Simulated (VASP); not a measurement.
# Si31W (a cell with a defect) in VASP: a series of runs

Si31W (a cell with a defect) is run at these levels: PBE; tasks: single point.

Everything below comes from runs of VASP 6.6.1. Logs are shortened: lines on timing, memory, paths and dates and some standing lists are left out, and cuts for length are marked.

**1. The cell of the first run**

The cell holds a defect, 32 atoms: a = 9.474 Å, b = 9.474 Å, c = 9.474 Å, α = 109.47°, β = 109.47°, γ = 109.47°.

**2. Single point, PBE**

The input, INCAR:

```
SYSTEM = Si31W
ALGO     = Normal         ! electronic algorithm
EDIFF    = 1E-6           ! SCF threshold, eV
ENCUT    = 400            ! plane-wave cutoff, eV
GGA      = PE             ! functional
GGA_COMPAT= .False.      
ISIF     = 2              ! what is computed and relaxed
ISMEAR   = -1             ! smearing method
LASPH    = .True.         ! aspherical terms in the spheres
LCHARG   = .False.        ! write CHGCAR
LREAL    = Auto         
LWAVE    = .False.        ! write WAVECAR
NBANDS   = 91             ! bands
NELECT   = 136.0        
NELM     = 120            ! most SCF steps
PREC     = Accurate       ! precision mode
SIGMA    = 0.01           ! smearing width, eV
```

The input, KPOINTS:

```
Automatic mesh
0
Gamma
  1 1 1
  0.25 0.25 0.25
```

The input, POSCAR:

```
Si31W
1.0
   -5.4697269700      5.4697269700      5.4697269700
    5.4697269700     -5.4697269700      5.4697269700
    5.4697269700      5.4697269700     -5.4697269700
Si W
31 1
Direct
   -0.0004606551     -0.0002577678      0.2502818010
   -0.0004187966      0.2511771163     -0.0009112340
    0.0019187098      0.5009977809      0.7518633840
    0.0017768174      0.7528041589      0.5003477235
    0.2508249816     -0.0003897943     -0.0009203350
    0.2494671139      0.2494919465      0.7498696469
    0.2440161283      0.5013223023      0.5006833791
    0.2496203229      0.7505301032      0.2490368232
    0.5005767732      0.0018902672      0.7517584626
    0.5005255409      0.2438878632      0.5005310905
    0.5002865888      0.5004555230      0.2428159577
    0.5008497879      0.7523437619      0.0014062376
    0.7520056276      0.0023949526      0.5005388787
    0.7507103348      0.2497402973      0.2490762107
    0.7523543670      0.5011598588      0.0018935730
    0.7578245364      0.7577280846      0.7570202266
    0.0006158176      0.0012457719      0.5001304068
   -0.0020785409      0.2469340155      0.2462664846
    0.0009452406      0.5010587483      0.0005351190
    0.0041800159      0.7498198287      0.7491724817
    0.2465669930     -0.0025283586      0.2460416043
    0.2462235013      0.2462872271     -0.0034446590
    0.2519082244      0.5009101875      0.7546725108
    0.2516203340      0.7553260648      0.5003308609
    0.5007736939      0.0010423918      0.0005020985
    0.5011711242      0.2521111593      0.7550785686
    0.5011005312      0.7552373120      0.2514017840
    0.7496356787      0.0040807171      0.7493748782
    0.7550456283      0.2522905481      0.5004512345
    0.7551161889      0.5011663927      0.2517625789
    0.7497736523      0.7498115855      0.0033013598
    0.5006932317      0.5007867774      0.5000614112
```

Potentials or basis: VASP PAW PBE potentials, release 64 (Si, W_sv).

Started as:

```console
> cat potpaw_PBE.64/Si/POTCAR potpaw_PBE.64/W_sv/POTCAR > POTCAR
> mpirun -np 1 vasp_std > vasp.out
```

OUTCAR:

```text
SYSTEM = Si31W
   EDIFF = 1E-6
   ENCUT = 400
   GGA = PE
   ISIF = 2
   ISMEAR = -1
   LASPH = .True.
   LREAL = Auto
   NELECT = 136.0
   NELM = 120
   PREC = Accurate

 ion  position               nearest neighbor table
   1  1.000  1.000  0.250-  31 2.36  17 2.36  18 2.36  21 2.36
   2  1.000  0.251  0.999-  28 2.36  19 2.36  22 2.36  18 2.36
   3  0.002  0.501  0.752-  19 2.36  20 2.36  29 2.36  23 2.36
   4  0.002  0.753  0.500-  17 2.36  30 2.36  24 2.36  20 2.36
   5  0.251  1.000  0.999-  20 2.36  25 2.36  22 2.36  21 2.36
   6  0.249  0.249  0.750-  22 2.36  17 2.36  23 2.36  26 2.36
[... 24 lines left out ...]
  31  0.750  0.750  0.003-   1 2.36  15 2.36  12 2.36  16 2.38
  32  0.501  0.501  0.500-  11 2.43  10 2.43  16 2.43   7 2.44

  LATTYP: Found a body centered cubic cell.
 ALAT       =    10.9394539400

  Lattice vectors:

 A1 = (  -5.4697269700,   5.4697269700,   5.4697269700)
 A2 = (   5.4697269700,  -5.4697269700,   5.4697269700)
 A3 = (   5.4697269700,   5.4697269700,  -5.4697269700)

Analysis of symmetry for initial positions (statically):
=====================================================================
 Subroutine PRICEL returns:
 Original cell was already a primitive cell.

 Routine SETGRP: Setting up the symmetry group for a
 body centered cubic supercell.

 Subroutine GETGRP returns: Found  1 space group operations
 (whereof  1 operations were pure point group operations)
 out of a pool of 48 trial point group operations.

The static configuration has the point symmetry C_1 .

Analysis of symmetry for dynamics (positions and initial velocities):
=====================================================================
 Subroutine PRICEL returns:
 Original cell was already a primitive cell.

 Routine SETGRP: Setting up the symmetry group for a
 body centered cubic supercell.

 Subroutine GETGRP returns: Found  1 space group operations
 (whereof  1 operations were pure point group operations)
 out of a pool of 48 trial point group operations.

The dynamic configuration has the point symmetry C_1 .

 Subroutine INISYM returns: Found  1 space group operations
 (whereof  1 operations are pure point group operations),
 and found     1 'primitive' translations

----------------------------------------------------------------------------------------

                                     Primitive cell

  volume of cell :     654.5713

  direct lattice vectors                    reciprocal lattice vectors
    -5.469726970  5.469726970  5.469726970     0.000000000  0.091412241  0.091412241
     5.469726970 -5.469726970  5.469726970     0.091412241  0.000000000  0.091412241
     5.469726970  5.469726970 -5.469726970     0.091412241  0.091412241  0.000000000

  length of vectors
     9.473845016  9.473845016  9.473845016     0.129276431  0.129276431  0.129276431

  position of ions in fractional coordinates (direct lattice)
     0.999539345  0.999742232  0.250281801
     0.999581203  0.251177116  0.999088766
     0.001918710  0.500997781  0.751863384
     0.001776817  0.752804159  0.500347723
     0.250824982  0.999610206  0.999079665
     0.249467114  0.249491947  0.749869647
[... 24 lines left out ...]
     0.749773652  0.749811585  0.003301360
     0.500693232  0.500786777  0.500061411

  ion indices of the primitive-cell ions
   primitive index   ion index
                 1           1
                 2           2
                 3           3
                 4           4
                 5           5
                 6           6
[... 24 lines left out ...]
                31          31
                32          32

----------------------------------------------------------------------------------------

 KPOINTS: Automatic mesh

Automatic generation of k-mesh.
 Grid dimensions read from file:
 generate k-points for:    1    1    1

 Generating k-lattice:

  Cartesian coordinates                     Fractional coordinates (reciprocal lattice)
     0.000000000  0.091412241  0.091412241     1.000000000  0.000000000  0.000000000
     0.091412241  0.000000000  0.091412241     0.000000000  1.000000000  0.000000000
     0.091412241  0.091412241  0.000000000     0.000000000  0.000000000  1.000000000

  Length of vectors
     0.129276431  0.129276431  0.129276431

  Shift w.r.t. Gamma in fractional coordinates (k-lattice)
     0.250000000  0.250000000  0.250000000

 Subroutine IBZKPT returns following result:
 ===========================================

 Found      1 irreducible k-points:

 Following reciprocal coordinates:
            Coordinates               Weight
  0.250000  0.250000  0.250000      2.000000
   k-points           NKPTS =      1   k-points in BZ     NKDIM =      1   number of bands    NBANDS=     91
   number of dos      NEDOS =    301   number of ions     NIONS =     32
   total plane-waves  NPLWV = 262144
   dimension x,y,z NGX =    64 NGY =   64 NGZ =   64
   dimension x,y,z NGXF=   128 NGYF=  128 NGZF=  128
   ions per type =              31   1
   NGX,Y,Z   is equivalent  to a cutoff of  11.23, 11.23, 11.23 a.u.
   NGXF,Y,Z  is equivalent  to a cutoff of  22.46, 22.46, 22.46 a.u.
 SYSTEM =  Si31W
   PREC   = accura    normal or accurate (medium, high low for compatibility)
   ISTART =      0    job   : 0-new  1-cont  2-samecut
   ICHARG =      2    charge: 1-file 2-atom 10-const
   ISPIN  =      1    spin polarized calculation?
   LNONCOLLINEAR =      F non collinear calculations
   LSORBIT =      F    spin-orbit coupling
   LASPH  =      T    aspherical Exc in radial PAW
   ENCUT  =  400.0 eV  29.40 Ry    5.42 a.u.  15.45 15.45 15.45*2*pi/ulx,y,z
   NELM   =    120;   NELMIN=  2; NELMDL= -5     # of ELM steps
   EDIFF  = 0.1E-05   stopping-criterion for ELM
   LREAL  =      T    real-space projection
   EDIFFG = 0.1E-04   stopping-criterion for IOM
   NSW    =      0    number of steps for IOM
   IBRION =     -1    ionic relax: 0-MD 1-quasi-New 2-CG
   NFREE  =      0    steps in history (QN), initial steepest desc. (CG)
   ISIF   =      2    stress and relaxation
   ISYM   =      2    0-nonsym 1-usesym 2-fastsym
   POTIM  = 0.5000    time-step for ionic-motion
   TEBEG  =    0.0;   TEEND  =   0.0 temperature during run
   PSTRESS=    0.0 pullay stress
   NELECT =     136.0000    total number of electrons
   NUPDOWN=      -1.0000    fix difference up-down
   EMIN   =  10.00;   EMAX   =-10.00  energy-range for DOS
   EFERMI =   0.00;   METHOD = LEGACY
   ISMEAR =    -1;   SIGMA  =   0.01  broadening in eV -4-tet -1-fermi 0-gaus
   EFERMI_NEDOS =   21; number of points for ismear=-14 and -15
   IALGO  =     38    algorithm
   IMIX   =      4    mixing-type and parameters
     AMIX     =   0.40;   BMIX     =  1.00
     AMIX_MAG =   1.60;   BMIX_MAG =  1.00
  volume/ion in A,a.u.               =      20.46       138.04
  Fermi-wavevector in a.u.,A,eV,Ry     =   0.969621  1.832319 12.791728  0.940165
  Thomas-Fermi vector in A             =   2.099689
   LORBIT       =      0    0 simple, 1 ext, 2 COOP (PROOUT), +10 PAW based schemes
   GGA     = PE    functional components
   LHFCALC =     F    Hartree Fock is set to
   AEXX    =    0.0000 exact exchange contribution
   IVDW    =     0    specifies the selected vdW correction
   LEPSILON=     F    determine dielectric tensor
   LRPA    =     F    only Hartree local field effects (RPA)
 non-spin polarized calculation
  energy-cutoff  :      400.00
  volume of cell :      654.57
 maximum number of plane-waves:     11872
 NGX is ok and might be reduce to    64
   NGX = 31   NGY = 31   NGZ = 31

 number of electron     135.9999988 magnetization

 Free energy of the ion-electron system (eV)
  ---------------------------------------------------
  ext. energy  EPLUGINS =         0.00000000
  ---------------------------------------------------
  free energy    TOTEN  =      -186.29685306 eV

  energy without entropy =     -186.29685304  energy(sigma->0) =     -186.29685305

 E-fermi :   5.1196     XC(G=0):  -9.3423

 val. band max:        4.9322104609   @ k =   0.2500   0.2500   0.2500
 cond. band min:       5.3041838917   @ k =   0.2500   0.2500   0.2500
 fundamental gap:      0.3719734307
 Fermi energy:         5.1196157401

 k-point     1 :       0.2500    0.2500    0.2500
  band No.  band energies     occupation
      1     -68.4190      2.00000
      2     -32.6556      2.00000
      3     -32.6538      2.00000
      4     -32.6526      2.00000
      5      -5.3426      2.00000
      6      -5.3414      2.00000
[... 72 lines left out ...]
     79       7.3324      0.00000
     80       7.3719      0.00000
 [bands above 80 left out]

------------------------ aborting loop because EDIFF is reached ----------------------------------------

  FORCE on cell =-STRESS in cart. coord.  units (eV):
  Direction    XX          YY          ZZ          XY          YZ          ZX
  --------------------------------------------------------------------------------------
  -------------------------------------------------------------------------------------
  Total      -14.7625696    -14.7590046    -14.7701233      0.1001841     -0.0559732      0.1000401
  in kB      -36.1339637    -36.1252378    -36.1524526      0.2452181     -0.1370041      0.2448655
  external PRESSURE =     -36.1372180 kB  Pullay stress =       0.0000000 kB

 VOLUME and BASIS-vectors are now :
 -----------------------------------------------------------------------------
  energy-cutoff  :      400.00
  volume of cell :      654.57
      direct lattice vectors                 reciprocal lattice vectors
    -5.469726970  5.469726970  5.469726970     0.000000000  0.091412241  0.091412241
     5.469726970 -5.469726970  5.469726970     0.091412241  0.000000000  0.091412241
     5.469726970  5.469726970 -5.469726970     0.091412241  0.091412241  0.000000000

 POSITION                                       TOTAL-FORCE (eV/Angst)
 -----------------------------------------------------------------------------------
      1.37008      1.36786      9.56655         0.002061      0.010991      0.004882
      1.37118      9.55831      1.37656         0.001573      0.010128     -0.001583
      6.84231      1.38266     -1.36167        -0.008542      0.005741      0.005046
      6.84468     -1.37115      1.39059        -0.009653      0.012693     -0.004375
      9.56034      1.36904      1.37485         0.004836      0.010937      0.009601
      4.10172      4.10145     -1.37241        -0.001641      0.001338      0.000814
[... 24 lines left out ...]
      0.01827      0.01785      8.18426         0.006061     -0.006097     -0.003766
      2.73571      2.73469      2.74262         0.001166      0.006414     -0.004586
 -----------------------------------------------------------------------------------
    total drift:                               -0.001951     -0.003734     -0.000381

  FREE ENERGIE OF THE ION-ELECTRON SYSTEM (eV)
  ---------------------------------------------------
  free  energy   TOTEN  =      -186.2968530586 eV

  energy  without entropy=     -186.2968530436  energy(sigma->0) =     -186.29685305
```

It took 3 min on 1 thread of Intel Xeon 8481C, shared host; peak memory 0.53 GiB.

Results:

```
Free energy   : -186.2969 eV
Largest force : 0.017 eV/Å
```

Forces in eV/Å, atoms in the order of the input:
```
Si   0.002  0.011  0.005
Si   0.002  0.010 -0.002
Si  -0.009  0.006  0.005
Si  -0.010  0.013 -0.004
Si   0.005  0.011  0.010
Si  -0.002  0.001  0.001
Si   0.000 -0.011 -0.006
Si   0.005 -0.005  0.011
Si   0.002  0.008  0.009
Si  -0.009  0.008  0.002
Si   0.002 -0.002  0.015
Si   0.001  0.003  0.003
Si  -0.014  0.008  0.007
Si  -0.004  0.003  0.001
Si  -0.007  0.003  0.005
Si   0.010  0.003  0.003
Si   0.005 -0.004 -0.004
Si  -0.002 -0.009 -0.002
Si   0.001 -0.010 -0.005
Si   0.006 -0.008 -0.003
Si   0.010 -0.007 -0.003
Si   0.011  0.002 -0.006
Si   0.007 -0.006 -0.002
Si  -0.005  0.002 -0.003
Si  -0.002  0.004  0.004
Si  -0.006 -0.016 -0.004
Si   0.002 -0.002 -0.013
Si  -0.002 -0.003 -0.003
Si   0.000 -0.008 -0.009
Si  -0.008 -0.008 -0.004
Si   0.006 -0.006 -0.004
W    0.001  0.006 -0.005
```

Caveat: the k points lie up to 0.81 Å⁻¹ apart, too coarse for converged energies, forces and pressures; the cell carries a net charge on a neutralising background, which shifts energy and pressure; the cell is charged against a uniform background, so pressure and absolute levels hang on convention; spin-orbit coupling is left out, which moves the levels of the heavy elements.

**3. Single point, PBE**

The input, INCAR:

```
SYSTEM = Si31W
  PREC = Accurate
  ENCUT = 400
  EDIFF = 1E-6
  ISMEAR = -1
  SIGMA = 0.01
  LREAL = Auto
  LASPH = .True.
  NELM = 120
  ALGO = Normal
  ISIF = 2
  LWAVE = .False.
  LCHARG = .False.
  GGA = PE
  NBANDS = 91
  NELECT = 137.0
  GGA_COMPAT = .False.
```

KPOINTS is that of step 2.

The input, POSCAR:

```
Si31W
1.0
   -5.4697269700      5.4697269700      5.4697269700
    5.4697269700     -5.4697269700      5.4697269700
    5.4697269700      5.4697269700     -5.4697269700
Si W
31 1
Direct
   -0.0000345468      0.0009244043      0.2511082836
   -0.0004954401      0.2520249267      0.0000953686
    0.0009205884      0.5019158016      0.7520684989
    0.0007222406      0.7526348717      0.5003234465
    0.2513259336      0.0012687425      0.0001156710
    0.2490474043      0.2504031422      0.7498571235
    0.2431145140      0.5014787953      0.5009924714
    0.2494257404      0.7506408382      0.2492974891
    0.4998908425      0.0017343062      0.7514718297
    0.5002841591      0.2445039883      0.5005177152
    0.4999246992      0.5012007750      0.2436391701
    0.5005803708      0.7528407903      0.0013859651
    0.7518938852      0.0021968429      0.5011231688
    0.7496616858      0.2501766295      0.2496837459
    0.7513563985      0.5013364047      0.0012878507
    0.7578045888      0.7585657363      0.7578970215
    0.0004616851      0.0015516046      0.5004048439
   -0.0024885907      0.2481554017      0.2475601429
    0.0002500056      0.5015219762      0.0006998350
    0.0036277221      0.7514638180      0.7500224906
    0.2471026904     -0.0016165176      0.2469205930
    0.2465097649      0.2480520435     -0.0025529658
    0.2509382646      0.5018332733      0.7545548233
    0.2505587127      0.7545613135      0.5001776930
    0.5005128906      0.0015877691      0.0006111832
    0.5001597779      0.2519543538      0.7539410333
    0.5010530885      0.7551810384      0.2515475738
    0.7495116874      0.0041260946      0.7502362808
    0.7539502967      0.2521061171      0.5010161512
    0.7532929791      0.5010246496      0.2511386737
    0.7498869081      0.7507970492      0.0035134162
    0.5003035789      0.5017547476      0.5010662924
```

Potentials or basis: VASP PAW PBE potentials, release 64 (Si, W_sv).

Started as:

```console
> cat potpaw_PBE.64/Si/POTCAR potpaw_PBE.64/W_sv/POTCAR > POTCAR
> mpirun -np 1 vasp_std > vasp.out
```

Run time: 2.2 min. Hardware: 1 thread of Intel Xeon 8481C, shared host; peak memory 0.53 GiB.

The run converged. Its results:

- Free energy: -180.9666 eV
- Largest force: 0.023 eV/Å

Forces in eV/Å, atoms in the order of the input:
```
Si  -0.003  0.001  0.000
Si   0.008  0.004 -0.002
Si  -0.006 -0.003 -0.002
Si  -0.010 -0.006 -0.004
Si   0.001 -0.005 -0.002
Si   0.001  0.003 -0.001
Si   0.009 -0.012 -0.004
Si   0.005 -0.003  0.007
Si   0.002  0.004  0.008
Si  -0.013  0.015 -0.012
Si  -0.009 -0.008  0.016
Si  -0.001  0.000  0.005
Si  -0.003 -0.002  0.003
Si  -0.002  0.001  0.003
Si  -0.002  0.003  0.000
Si   0.013  0.005  0.011
Si   0.009  0.002 -0.007
Si  -0.010 -0.009  0.003
Si  -0.002  0.000 -0.002
Si   0.006  0.011 -0.014
Si   0.012  0.007 -0.008
Si   0.000  0.008  0.006
Si  -0.004 -0.010 -0.002
Si   0.007  0.004 -0.005
Si  -0.001  0.001 -0.005
Si  -0.007  0.002 -0.001
Si  -0.005 -0.014 -0.017
Si   0.001  0.006  0.006
Si   0.004 -0.003 -0.006
Si   0.007 -0.004  0.017
Si   0.006  0.003  0.006
W   -0.012 -0.004  0.004
```

Levels at points of the mesh, in eV from the Fermi level:
| k point | band 66 | band 67 | band 68 | band 69 | band 70 | band 71 |
| --- | --- | --- | --- | --- | --- | --- |
| (0.25, 0.25, 0.25) | -0.49 | -0.48 | -0.48 | 0.01 | 0.01 | 1.51 |

Caveat: the k points lie up to 0.81 Å⁻¹ apart, too coarse for converged energies and pressures of a metal; the cell carries a net charge on a neutralising background, which shifts energy and pressure; the cell is charged against a uniform background, so pressure and absolute levels hang on convention; spin-orbit coupling is left out, which moves the levels of the heavy elements; an odd number of electrons without spin polarisation forces a metal; a magnetic or distorted state may lie lower.
